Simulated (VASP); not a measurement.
# ThSb (Fm-3m) in VASP: single point with PBEsol

Aim: the single point of ThSb with PBEsol.

All numbers are computed with VASP 6.6.1; they aren't measurements. Logs are shortened: lines on timing, memory, paths and dates and some standing lists are left out, and cuts for length are marked.

### Step 1. The cell of the first run

The structure is cubic, space group Fm-3m (No. 225). Conventional cell: a = 6.318 Å, b = 6.318 Å, c = 6.318 Å, α = 90.00°, β = 90.00°, γ = 90.00°. Th (site symmetry m-3m) has 6 Sb at 3.16 Å within 4.2 Å. Within 4.2 Å of Sb (site symmetry m-3m) lie 6 Th at 3.16 Å.

### Step 2. Single point, PBEsol

Contents of INCAR:

```
PREC     = Accurate       # precision mode
ENCUT    = 500            # plane-wave cutoff, eV
EDIFF    = 1E-6           # SCF threshold, eV
ISMEAR   = -1             # smearing method
SIGMA    = 0.15           # smearing width, eV
LREAL    = F              # projectors in reciprocal space
LASPH    = T              # aspherical terms in the spheres
NELM     = 200            # most SCF steps
ALGO     = Normal         # electronic algorithm
ISIF     = 2              # what is computed and relaxed
LWAVE    = F              # write WAVECAR
LCHARG   = F              # write CHGCAR
GGA      = PS             # functional
NBANDS   = 16             # bands
GGA_COMPAT= F            
LMAXMIX  = 6              # l up to which the mixer works
```

Contents of KPOINTS:

```
regular mesh
0
Gamma
  6 6 6
```

Contents of POSCAR:

```
ThSb
1.0
    0.0000000000      3.1590000000      3.1590000000
    3.1590000000      0.0000000000      3.1590000000
    3.1590000000      3.1590000000      0.0000000000
Th Sb
1 1
Direct
    0.0000000000      0.0000000000      0.0000000000
    0.5000000000      0.5000000000      0.5000000000
```

Potentials or basis: VASP PAW PBE potentials, release 64 (Th, Sb).

The run is started by

```sh
$ cat potpaw_PBE.64/Th/POTCAR potpaw_PBE.64/Sb/POTCAR > POTCAR
$ mpirun -np 1 vasp_std > vasp.out
```

OUTCAR:

```text
PREC = Accurate
   ENCUT = 500
   EDIFF = 1E-6
   ISMEAR = -1
   LREAL = F
   LASPH = T
   NELM = 200
   ISIF = 2
   GGA = PS

 ion  position               nearest neighbor table
   1  0.000  0.000  0.000-   2 3.16   2 3.16   2 3.16   2 3.16   2 3.16   2 3.16
   2  0.500  0.500  0.500-   1 3.16   1 3.16   1 3.16   1 3.16   1 3.16   1 3.16

  LATTYP: Found a face centered cubic cell.
 ALAT       =     6.3180000000

  Lattice vectors:

 A1 = (   0.0000000000,   3.1590000000,   3.1590000000)
 A2 = (   3.1590000000,   0.0000000000,   3.1590000000)
 A3 = (   3.1590000000,   3.1590000000,   0.0000000000)

Analysis of symmetry for initial positions (statically):
=====================================================================
 Subroutine PRICEL returns:
 Original cell was already a primitive cell.

 Routine SETGRP: Setting up the symmetry group for a
 face centered cubic supercell.

 Subroutine GETGRP returns: Found 48 space group operations
 (whereof 48 operations were pure point group operations)
 out of a pool of 48 trial point group operations.

The static configuration has the point symmetry O_h .

Analysis of symmetry for dynamics (positions and initial velocities):
=====================================================================
 Subroutine PRICEL returns:
 Original cell was already a primitive cell.

 Routine SETGRP: Setting up the symmetry group for a
 face centered cubic supercell.

 Subroutine GETGRP returns: Found 48 space group operations
 (whereof 48 operations were pure point group operations)
 out of a pool of 48 trial point group operations.

The dynamic configuration has the point symmetry O_h .

 Subroutine INISYM returns: Found 48 space group operations
 (whereof 48 operations are pure point group operations),
 and found     1 'primitive' translations

----------------------------------------------------------------------------------------

                                     Primitive cell

  volume of cell :      63.0491

  direct lattice vectors                    reciprocal lattice vectors
     0.000000000  3.159000000  3.159000000    -0.158277936  0.158277936  0.158277936
     3.159000000  0.000000000  3.159000000     0.158277936 -0.158277936  0.158277936
     3.159000000  3.159000000  0.000000000     0.158277936  0.158277936 -0.158277936

  length of vectors
     4.467500644  4.467500644  4.467500644     0.274145427  0.274145427  0.274145427

  position of ions in fractional coordinates (direct lattice)
     0.000000000  0.000000000  0.000000000
     0.500000000  0.500000000  0.500000000

  ion indices of the primitive-cell ions
   primitive index   ion index
                 1           1
                 2           2

----------------------------------------------------------------------------------------

 KPOINTS: regular mesh

Automatic generation of k-mesh.
 Grid dimensions read from file:
 generate k-points for:    6    6    6

 Generating k-lattice:

  Cartesian coordinates                     Fractional coordinates (reciprocal lattice)
    -0.026379656  0.026379656  0.026379656     0.166666667  0.000000000  0.000000000
     0.026379656 -0.026379656  0.026379656     0.000000000  0.166666667  0.000000000
     0.026379656  0.026379656 -0.026379656     0.000000000  0.000000000  0.166666667

  Length of vectors
     0.045690904  0.045690904  0.045690904

  Shift w.r.t. Gamma in fractional coordinates (k-lattice)
     0.000000000  0.000000000  0.000000000

 Subroutine IBZKPT returns following result:
 ===========================================

 Found     16 irreducible k-points:

 Following reciprocal coordinates:
            Coordinates               Weight
  0.000000  0.000000  0.000000      1.000000
  0.166667  0.000000  0.000000      8.000000
  0.333333  0.000000  0.000000      8.000000
  0.500000  0.000000  0.000000      4.000000
  0.166667  0.166667  0.000000      6.000000
  0.333333  0.166667  0.000000     24.000000
[... 8 lines left out ...]
 -0.333333  0.333333  0.166667     24.000000
 -0.333333  0.500000  0.166667     12.000000
   k-points           NKPTS =     16   k-points in BZ     NKDIM =     16   number of bands    NBANDS=     16
   number of dos      NEDOS =    301   number of ions     NIONS =      2
   total plane-waves  NPLWV =  46656
   dimension x,y,z NGX =    36 NGY =   36 NGZ =   36
   dimension x,y,z NGXF=    72 NGYF=   72 NGZF=   72
   ions per type =               1   1
   NGX,Y,Z   is equivalent  to a cutoff of  13.40, 13.40, 13.40 a.u.
   NGXF,Y,Z  is equivalent  to a cutoff of  26.79, 26.79, 26.79 a.u.
 SYSTEM =  unknown system
   PREC   = accura    normal or accurate (medium, high low for compatibility)
   ISTART =      0    job   : 0-new  1-cont  2-samecut
   ICHARG =      2    charge: 1-file 2-atom 10-const
   ISPIN  =      1    spin polarized calculation?
   LNONCOLLINEAR =      F non collinear calculations
   LSORBIT =      F    spin-orbit coupling
   LASPH  =      T    aspherical Exc in radial PAW
   ENCUT  =  500.0 eV  36.75 Ry    6.06 a.u.   8.15  8.15  8.15*2*pi/ulx,y,z
   NELM   =    200;   NELMIN=  2; NELMDL= -5     # of ELM steps
   EDIFF  = 0.1E-05   stopping-criterion for ELM
   LREAL  =      F    real-space projection
   EDIFFG = 0.1E-04   stopping-criterion for IOM
   NSW    =      0    number of steps for IOM
   IBRION =     -1    ionic relax: 0-MD 1-quasi-New 2-CG
   NFREE  =      0    steps in history (QN), initial steepest desc. (CG)
   ISIF   =      2    stress and relaxation
   ISYM   =      2    0-nonsym 1-usesym 2-fastsym
   POTIM  = 0.5000    time-step for ionic-motion
   TEBEG  =    0.0;   TEEND  =   0.0 temperature during run
   PSTRESS=    0.0 pullay stress
   NELECT =      17.0000    total number of electrons
   NUPDOWN=      -1.0000    fix difference up-down
   EMIN   =  10.00;   EMAX   =-10.00  energy-range for DOS
   EFERMI =   0.00;   METHOD = LEGACY
   ISMEAR =    -1;   SIGMA  =   0.15  broadening in eV -4-tet -1-fermi 0-gaus
   EFERMI_NEDOS =   21; number of points for ismear=-14 and -15
   IALGO  =     38    algorithm
   IMIX   =      4    mixing-type and parameters
     AMIX     =   0.40;   BMIX     =  1.00
     AMIX_MAG =   1.60;   BMIX_MAG =  1.00
  volume/ion in A,a.u.               =      31.52       212.74
  Fermi-wavevector in a.u.,A,eV,Ry     =   1.057625  1.998621 15.219064  1.118570
  Thomas-Fermi vector in A             =   2.192904
   LORBIT       =      0    0 simple, 1 ext, 2 COOP (PROOUT), +10 PAW based schemes
   GGA     = PS    functional components
   LHFCALC =     F    Hartree Fock is set to
   AEXX    =    0.0000 exact exchange contribution
   IVDW    =     0    specifies the selected vdW correction
   LEPSILON=     F    determine dielectric tensor
   LRPA    =     F    only Hartree local field effects (RPA)
 non-spin polarized calculation
  energy-cutoff  :      500.00
  volume of cell :       63.05
 maximum number of plane-waves:      1639
 NGX is ok and might be reduce to    36
   NGX = 17   NGY = 17   NGZ = 17

 number of electron      17.0000000 magnetization

 Free energy of the ion-electron system (eV)
  ---------------------------------------------------
  ext. energy  EPLUGINS =         0.00000000
  ---------------------------------------------------
  free energy    TOTEN  =       -14.52103183 eV

  energy without entropy =      -14.41220619  energy(sigma->0) =      -14.46661901

 E-fermi :   7.4847     XC(G=0): -10.2838

 val. band max:        7.4536329597   @ k =   0.1667   0.0000   0.0000
 cond. band min:       7.6367980981   @ k =  -0.3333   0.3333   0.0000
 fundamental gap:      0.1831651383
 Fermi energy:         7.4847350175

 k-point     1 :       0.0000    0.0000    0.0000
  band No.  band energies     occupation
      1     -32.7289      2.00000
      2     -10.5260      2.00000
      3     -10.5260      2.00000
      4     -10.5260      2.00000
      5      -2.9673      2.00000
      6       6.3399      1.99903
[... 8 lines left out ...]
     15       9.5528      0.00000
     16       9.5528      0.00000

 k-point     2 :       0.1667    0.0000    0.0000
  band No.  band energies     occupation
      1     -32.7255      2.00000
      2     -10.6587      2.00000
      3     -10.5305      2.00000
      4     -10.5305      2.00000
      5      -2.5632      2.00000
      6       5.0630      2.00000
[... 8 lines left out ...]
     15       9.6103      0.00000
     16       9.6127      0.00000

 k-point     3 :       0.3333    0.0000    0.0000
  band No.  band energies     occupation
      1     -32.7187      2.00000
      2     -10.9024      2.00000
      3     -10.5396      2.00000
      4     -10.5396      2.00000
      5      -1.6362      2.00000
      6       3.3437      2.00000
[... 8 lines left out ...]
     15       9.6135      0.00000
     16       9.7809      0.00000

 k-point     4 :       0.5000    0.0000    0.0000
  band No.  band energies     occupation
      1     -32.7153      2.00000
      2     -11.0153      2.00000
      3     -10.5440      2.00000
      4     -10.5440      2.00000
      5      -1.0360      2.00000
      6       2.5057      2.00000
[... 8 lines left out ...]
     15       9.5874      0.00000
     16       9.9485      0.00000

 k-point     5 :       0.1667    0.1667    0.0000
  band No.  band energies     occupation
      1     -32.7243      2.00000
      2     -10.6391      2.00000
      3     -10.5621      2.00000
      4     -10.5621      2.00000
      5      -2.4948      2.00000
      6       4.4907      2.00000
[... 8 lines left out ...]
     15       9.5637      0.00000
     16       9.6425      0.00000

 k-point     6 :       0.3333    0.1667    0.0000
  band No.  band energies     occupation
      1     -32.7185      2.00000
      2     -10.8158      2.00000
      3     -10.5849      2.00000
      4     -10.5769      2.00000
      5      -1.9328      2.00000
      6       3.6896      2.00000
[... 8 lines left out ...]
     15       9.5439      0.00000
     16       9.7945      0.00000
[... 115 lines left out ...]
 k-point    13 :       0.5000    0.5000    0.0000
  band No.  band energies     occupation
      1     -32.7099      2.00000
      2     -10.8871      2.00000
      3     -10.6713      2.00000
      4     -10.6713      2.00000
      5      -2.1966      2.00000
      6       5.1240      2.00000
[... 8 lines left out ...]
     15       9.5828      0.00000
     16      10.3456      0.00000

 k-point    14 :       0.5000    0.3333    0.1667
  band No.  band energies     occupation
      1     -32.7138      2.00000
      2     -10.8593      2.00000
      3     -10.6848      2.00000
      4     -10.5937      2.00000
      5      -1.7029      2.00000
      6       3.6386      2.00000
[... 8 lines left out ...]
     15       9.4767      0.00000
     16      10.0580      0.00000

 k-point    15 :      -0.3333    0.3333    0.1667
  band No.  band energies     occupation
      1     -32.7114      2.00000
      2     -10.8717      2.00000
      3     -10.7227      2.00000
      4     -10.6230      2.00000
      5      -1.5919      2.00000
      6       3.6624      2.00000
[... 8 lines left out ...]
     15       9.4608      0.00000
     16      10.1297      0.00000

 k-point    16 :      -0.3333    0.5000    0.1667
  band No.  band energies     occupation
      1     -32.7101      2.00000
      2     -10.8337      2.00000
      3     -10.7258      2.00000
      4     -10.6876      2.00000
      5      -1.8759      2.00000
      6       4.5805      2.00000
[... 8 lines left out ...]
     15       9.4612      0.00000
     16      10.2444      0.00000

------------------------ aborting loop because EDIFF is reached ----------------------------------------

  FORCE on cell =-STRESS in cart. coord.  units (eV):
  Direction    XX          YY          ZZ          XY          YZ          ZX
  --------------------------------------------------------------------------------------
  -------------------------------------------------------------------------------------
  Total       -0.2571430     -0.2571430     -0.2571430     -0.0000000     -0.0000000      0.0000000
  in kB       -6.5344101     -6.5344101     -6.5344101     -0.0000000     -0.0000000      0.0000000
  external PRESSURE =      -6.5344101 kB  Pullay stress =       0.0000000 kB

 VOLUME and BASIS-vectors are now :
 -----------------------------------------------------------------------------
  energy-cutoff  :      500.00
  volume of cell :       63.05
      direct lattice vectors                 reciprocal lattice vectors
     0.000000000  3.159000000  3.159000000    -0.158277936  0.158277936  0.158277936
     3.159000000  0.000000000  3.159000000     0.158277936 -0.158277936  0.158277936
     3.159000000  3.159000000  0.000000000     0.158277936  0.158277936 -0.158277936

 POSITION                                       TOTAL-FORCE (eV/Angst)
 -----------------------------------------------------------------------------------
      0.00000      0.00000      0.00000         0.000000     -0.000000     -0.000000
      3.15900      3.15900      3.15900        -0.000000      0.000000      0.000000
 -----------------------------------------------------------------------------------
    total drift:                               -0.000000      0.000000      0.000000

  FREE ENERGIE OF THE ION-ELECTRON SYSTEM (eV)
  ---------------------------------------------------
  free  energy   TOTEN  =       -14.5210318261 eV

  energy  without entropy=      -14.4122061893  energy(sigma->0) =      -14.46661901
```

It took 16 s on 1 thread of AMD EPYC 9R45 (Zen 5), shared host; peak memory 0.18 GiB.

Results:

```yaml
Free_energy: -14.5210 eV
Pressure: -0.7 GPa
Band_gap_on_the_k_mesh: zero (an odd number of electrons rules out a gap without spin polarisation)
```

Levels at points of the mesh, in eV from the Fermi level:
| k point | band 7 | band 8 | band 9 | band 10 | band 11 | band 12 |
| --- | --- | --- | --- | --- | --- | --- |
| (0.00, 0.00, 0.00) | -1.14 | -1.14 | -0.05 | -0.05 | -0.05 | 0.89 |
| (0.50, 0.00, 0.00) | -3.04 | -3.04 | 0.75 | 1.29 | 1.29 | 1.81 |
| (0.50, 0.50, 0.00) | -1.80 | -1.39 | -1.39 | 1.46 | 1.53 | 1.67 |

Caveat: the PAW data sets were made with another functional, which shifts forces and pressure a little; spin-orbit coupling is left out, which moves the levels of the heavy elements.

The gap in the log of VASP goes by the Fermi energy; the results here count the filled bands.